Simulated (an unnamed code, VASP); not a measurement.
# Cross-check of CdS (Greenockite) between VASP and the unnamed code, part 2 of 2

Aim: how closely do two programs agree when they are given the same cell, functional and k mesh? The cell is taken from a series of runs on this material, whose earlier steps may have relaxed, scaled, displaced or heated it; both programs get it as it stands.

VASP 6.6.1 and the unnamed code.

So far. Step 2 (VASP: single point, PBE, spin-orbit coupling): The run ends at a pressure of 2.38 GPa, with forces up to 0.068 eV/Å.

### 3. The unnamed code: single point, PBE, spin-orbit coupling

Level of this step: the unnamed code beside VASP: Kohn-Sham DFT, plane waves, PBE, spin-orbit coupling (unnamed code).

The unnamed code runs on its fully relativistic PAW (standard-fr) files.

The same cell, functional and mesh now go to the unnamed code, which takes its cutoff from its data sets.

Input file input.yaml:

```yaml
crystal:
  lattice:
    - [4.15, 0.0, 0.0]
    - [-2.075, 3.5940054257, 0.0]
    - [0.0, 0.0, 6.737]
  atoms:
    - { symbol: Cd, position: [0.6666666667, 0.3333333333, 0.5] }
    - { symbol: Cd, position: [0.3333333333, 0.6666666667, 0.0] }
    - { symbol: S, position: [0.6666666667, 0.3333333333, 0.875] }
    - { symbol: S, position: [0.3333333333, 0.6666666667, 0.375] }
kpoints:
  mp_grid: { grid: [6, 6, 4] }
scf:
  occupations: { method: fixed }
hamiltonian:
  xc: pbe
  pseudopotentials: { kind: paw_fr }
magnetization:
  noncollinear: true
  spin_orbit: true
output:
  optics:
    e_range: [0, 20]
    de: 0.05
    sigma: 0.1
    nscf_kmesh: { grid: [9, 9, 4] }
    bands: { spectra_wanted_up_to: 20 }
```

Run with:

```console
$ dft run input.yaml --threads 4 --pin off --max-ram 8192MiB --backend cpu --events-out ev --progress --plain --runs-dir out
```

Numbers of over 12 decimals in the logs are rounded to 6 here.

What it wrote:

```text
Engine: dft, aarch64-unknown-linux-gnu
Pseudopotentials: kind: paw_fr
Pseudopotential: Cd, paw_fr, valence charge 20, recommended cutoff 420 eV (normal), Cd.paw#standard-fr
Pseudopotential: S, paw_fr, valence charge 6, recommended cutoff 420 eV (normal), S.paw#standard-fr
Functional definition: PBE
  parameter kappa = 0.804
  parameter beta = 0.066725
  exchange = pbe_x(kappa = kappa, mu = beta*pi^2/3)
  correlation = pbe_c(beta = beta)
non-collinear run that drives no moment, with spin-orbit: no starting moment large enough to seed its density (crystal.atoms[].spin), no starting occupations that ask for one, no magnetisation constraint and no magnetic field, so the semilocal B_xc is pinned to zero
Crystal: 4 atoms, lattice volume = 100.483 Å³
Basis set: ecut = 420 eV, 1973 PW (Γ)
Bands: 64, of which v1, the nominal top of the filled ones, is band 52 counted from 1 (51 counted from 0)
Symmetry: 12 space group operations + 12 with time reversal
Magnetic group: BNS 186.204 (UNI 1434), of the structure as read, at distance tolerance 4.6e-5 Å
k-points: 21 of 144 (time reversal used)
Projection manifold: j_resolved (fully-relativistic pseudo-atomic orbitals)
Non-local potential: Cd, projectors of the file, l = 0: 3, l = 1: 4, l = 2: 4, l = 3: 2
Non-local potential: S, projectors of the file, l = 0: 2, l = 1: 4, l = 2: 4
PAW form: soft (Blöchl's): semilocal exchange-correlation on the pseudo side does not see the compensation charge
PAW one-centre angular grid: Cd, 590 points (default); XC on 64 Gauss nodes
PAW one-centre angular grid: S, 110 points (default); XC on 64 Gauss nodes
Initial density: superposition of atomic densities (chi_scale 0.1, normalization cell, long waves kept (reshape's long-wave potential 0.00 eV rms))
Initial wavefunctions: pseudopotential atomic-orbital guess
Functional: x = pbe(κ = 0.804, μ = 0.219515), c = pbe(β = 0.066725)
SCF iter   1: F=—  HF=-18321.191285 eV  |F-HF|=—  |Δ(HF+E_count)|=         —  Δρ=2.93e-2  dr2=7.37e-1  dr2_m=0.00e0 (ungated)  ethr=3.10e-3  |M|=0.00e0 ∫|m|=0.00e0 μB  |m|>n=0.0e0 m-floor=0.0e0 τ_xc=0.0e0  β_m=0.30  ⟨swp⟩=5.9  Hψ=5273  notcnv=0  defer=166
preconditioner: auto → Resta (q_TF=auto, 2.445 Å⁻¹)  ε∞=4.3  [insulator: Δε(μ)=1.394 eV  Ē_g=12.189 eV  n_scr=22 (ndim 8)  ℏωp=22.2 eV  f_vac=0.075  ε∞_Penn≈4.3]
spin=Noncollinear: Resta preconditioning applied to the charge; magnetization (m_x, m_y, m_z) channels mix plain (no charge-response kernel on spin).
SCF iter   2: F=—  HF=-18321.072019 eV  |F-HF|=—  |Δ(HF+E_count)|=   1.19e-1  Δρ=1.93e-2  dr2=3.30e-1  dr2_m=0.00e0 (ungated)  ethr=1.42e-3  |M|=0.00e0 ∫|m|=0.00e0 μB  |m|>n=0.0e0 m-floor=0.0e0 τ_xc=0.0e0  β_m=0.57  ⟨swp⟩=1.5  Hψ=1579  notcnv=0  defer=166
SCF iter   3: F=—  HF=-18321.018546 eV  |F-HF|=—  |Δ(HF+E_count)|=   5.35e-2  Δρ=4.54e-3  dr2=1.88e-2  dr2_m=0.00e0 (ungated)  ethr=6.35e-4  |M|=0.00e0 ∫|m|=0.00e0 μB  |m|>n=0.0e0 m-floor=0.0e0 τ_xc=0.0e0  β_m=0.72  ⟨swp⟩=3.5  Hψ=2066  notcnv=0  defer=166
SCF iter   4: F=—  HF=-18321.023179 eV  |F-HF|=—  |Δ(HF+E_count)|=   4.63e-3  Δρ=8.73e-4  dr2=1.15e-3  dr2_m=0.00e0 (ungated)  ethr=3.62e-5  |M|=0.00e0 ∫|m|=0.00e0 μB  |m|>n=0.0e0 m-floor=0.0e0 τ_xc=0.0e0  β_m=0.86  ⟨swp⟩=2.6  Hψ=1668  notcnv=0  defer=168
SCF iter   5: F=—  HF=-18321.024690 eV  |F-HF|=—  |Δ(HF+E_count)|=   1.51e-3  Δρ=3.11e-4  dr2=1.24e-4  dr2_m=0.00e0 (ungated)  ethr=2.21e-6  |M|=0.00e0 ∫|m|=0.00e0 μB  |m|>n=0.0e0 m-floor=0.0e0 τ_xc=0.0e0  β_m=0.93  ⟨swp⟩=2.7  Hψ=1832  notcnv=0  defer=168
SCF iter   6: F=—  HF=-18321.025005 eV  |F-HF|=—  |Δ(HF+E_count)|=   3.15e-4  Δρ=6.16e-5  dr2=4.13e-6  dr2_m=0.00e0 (ungated)  ethr=2.39e-7  |M|=0.00e0 ∫|m|=0.00e0 μB  |m|>n=0.0e0 m-floor=0.0e0 τ_xc=0.0e0  β_m=0.97  ⟨swp⟩=2.1  Hψ=2008  notcnv=0  defer=167
SCF iter   7: F=—  HF=-18321.024903 eV  |F-HF|=—  |Δ(HF+E_count)|=   1.02e-4  Δρ=1.35e-5  dr2=2.55e-7  dr2_m=0.00e0 (ungated)  ethr=7.95e-9  |M|=0.00e0 ∫|m|=0.00e0 μB  |m|>n=0.0e0 m-floor=0.0e0 τ_xc=0.0e0  β_m=0.98  ⟨swp⟩=2.0  Hψ=2086  notcnv=0  defer=164
SCF iter   8: F=—  HF=-18321.024904 eV  |F-HF|=—  |Δ(HF+E_count)|=   7.81e-7  Δρ=3.91e-6  dr2=2.48e-8  dr2_m=0.00e0 (ungated)  ethr=4.91e-10  |M|=0.00e0 ∫|m|=0.00e0 μB  |m|>n=0.0e0 m-floor=0.0e0 τ_xc=0.0e0  β_m=0.99  ⟨swp⟩=2.0  Hψ=1928  notcnv=0  defer=164
SCF iter   9: F=—  HF=-18321.024904 eV  |F-HF|=—  |Δ(HF+E_count)|=   7.17e-8  Δρ=8.65e-7  dr2=8.04e-10  dr2_m=0.00e0 (ungated)  ethr=4.78e-11  |M|=0.00e0 ∫|m|=0.00e0 μB  |m|>n=0.0e0 m-floor=0.0e0 τ_xc=0.0e0  β_m=1.00  ⟨swp⟩=2.0  Hψ=1948  notcnv=0  defer=164
SCF iter  10: F=—  HF=-18321.024904 eV  |F-HF|=—  |Δ(HF+E_count)|=   1.78e-9  Δρ=1.94e-7  dr2=3.43e-11  dr2_m=0.00e0 (ungated)  ethr=1.55e-12  |M|=0.00e0 ∫|m|=0.00e0 μB  |m|>n=0.0e0 m-floor=0.0e0 τ_xc=0.0e0  β_m=1.00  ⟨swp⟩=2.0  Hψ=1948  notcnv=0  defer=164
SCF iter  11: F=-18321.024904 eV  HF=-18321.024904 eV  |F-HF|=7.28e-12  |Δ(HF+E_count)|=  7.28e-11  Δρ=4.87e-8  dr2=2.44e-12  dr2_m=0.00e0 (ungated)  ethr=1.00e-12  |M|=0.00e0 ∫|m|=0.00e0 μB  |m|>n=0.0e0 m-floor=0.0e0 τ_xc=0.0e0  ⟨swp⟩=11.8  Hψ=5706  notcnv=0
SCF 1 converged in 11 iterations: F = -18321.024904 eV  dr2 = 2.44e-12
  greatest PAW one-centre occupation: 1.000 electrons in one spin orbital (limit 2), on the Cd atom at site 1 (counted from 0), in its partial waves of l = 0
NSCF: frozen V_eff on 36 k-points
output.optics: what the bands over the 147 summed would add to eps1, eps2 and the energy-loss function is held between a lower and an upper bound (7 Lanczos steps). eps1, eps2 and their loss function (loss_summed_bands) are given on every row as the summed bands alone make them. Along an axis, on a row where the two bounds hold the loss function to about 1 % of the greater of itself and 0.5 % of |1/eps|, its cell (loss_completed) is given, with the completed eps1 and eps2 that it is formed of (a cell that is left empty reads nan in the table and null in the record). The two bounds hold it so along every axis on all 401 rows up to 20.000 eV. [rest of the remark cut]
SCF converged after 11 iterations
Magnetization: |M| = 0.0000 μB,  M = (+0.0000, +0.0000, +0.0000) μB
Absolute magnetization: 0.0000 μB (∫|m|)
  site 0: m = (+0.0000, +0.0000, +0.0000) μB, |m| = 0.0000 μB  (R = 1.04 Å)
  site 1: m = (+0.0000, +0.0000, +0.0000) μB, |m| = 0.0000 μB  (R = 1.04 Å)
  site 2: m = (+0.0000, +0.0000, +0.0000) μB, |m| = 0.0000 μB  (R = 1.04 Å)
  site 3: m = (+0.0000, +0.0000, +0.0000) μB, |m| = 0.0000 μB  (R = 1.04 Å)
Free energy (F): -18321.024904 eV
Harris-Foulkes:  -18321.024904 eV  (|F-HF|=7.28e-12)
Internal energy: -18321.024904 eV  (E = F + TS)
E sigma→0 (E₀):  -18321.024904 eV
Fermi energy:    6.748382 eV
--- Per-component energies (eV) ---
  E_band       = -1022.222722
  E_kinetic    = 1223.681860
  E_local      = -8069.341254  (includes V_loc(G=0)·N_el)
  E_nonlocal   = 120.636968
  E_hartree    = 3704.954703
  E_xc         = -547.803393
  E_vxc        = -618.246638  (∫ρ·V_xc dr)
  E_paw        = -9370.761595  (= ΣΔE_a)
  E_vpaw       = -1088.863005  (= ΣTr[D̂ρ^β])
  E_aug_tail   = 0.000032  (compensation charges beyond the density's cutoff)
  E_ewald      = -5382.392226
  E_smearing   = -0.000000  (= −TS)
  E_closure    = -0.000000  (closes the sum)
  Σ components = -18321.024904   (vs F -18321.024904, Δ=0.00e0)
--- Band table (eV; the first three rows and the last of 21) ---
  k-point 0: bands = [... 48 lower, 6.7320, 6.7320, 6.7484, 6.7484, 7.9290, 7.9290, 9.5223, 9.5223, ... 8 higher]
  k-point 1: bands = [... 48 lower, 6.5996, 6.5996, 6.6324, 6.6324, 8.8123, 8.8123, 9.5945, 9.5945, ... 8 higher]
  k-point 2: bands = [... 48 lower, 6.3613, 6.3613, 6.3613, 6.3613, 9.5716, 9.5716, 9.5716, 9.5716, ... 8 higher]
  k-point 20: bands = [... 48 lower, 5.6243, 5.6243, 5.6349, 5.6349, 11.0956, 11.0956, 11.1409, 11.1409, ... 8 higher]
```

The job ended after 25 min (4 threads of Arm Neoverse N1, shared host; peak memory 3.3 GiB).

### 4. Differences

Known differences besides the potentials themselves: spin-orbit coupling enters by fully relativistic files in the unnamed code and inside the spheres in VASP; fixed occupations in the unnamed code, narrow Gaussian smearing in VASP; the data sets hold 52 valence electrons in the unnamed code (on its fully relativistic PAW (standard-fr) files) and 36 in VASP; the cutoff is 420 eV in the unnamed code and 520 eV in VASP. Total energies have different zeros and are not compared.

Compared:

| quantity | unnamed code | VASP | difference |
| --- | --- | --- | --- |
| gap on the k mesh (eV) | 1.181 | 1.183 | -0.003 |

A gap on the mesh is an upper bound, since the band edges may lie between its points.

### 5. Summary of results

| Item | Value |
| --- | --- |
| difference in gap on the k mesh (single point, PBE, spin-orbit coupling) | -0.0029 eV |

In words: The difference in gap on the k mesh is -0.0029 eV (single point, PBE, spin-orbit coupling), within the 0.08 eV picked in this series as the mark of a large difference. The data sets hold unlike numbers of valence electrons (52 in the unnamed code and 36 in VASP), so part of the differences may come from the potentials. Such differences can come from data sets, numerical settings and the points named under the comparisons, not from the functional's error against experiment.

[Lines on the potential files, build, host, timing and source positions are cut from VASP's logs without a mark.]

[Logs are printed without paths, hosts, clocks, repeated set-up lines and the standing remarks that a program may print on its own settings, such as how far it seeks lower states.]

[Hosts, paths, dates, database ids (printed as entryN), source tags and the programs' standing remarks are cut or masked in the printed files.]

[VASP runs that did not converge can be left out without a line of their own.]
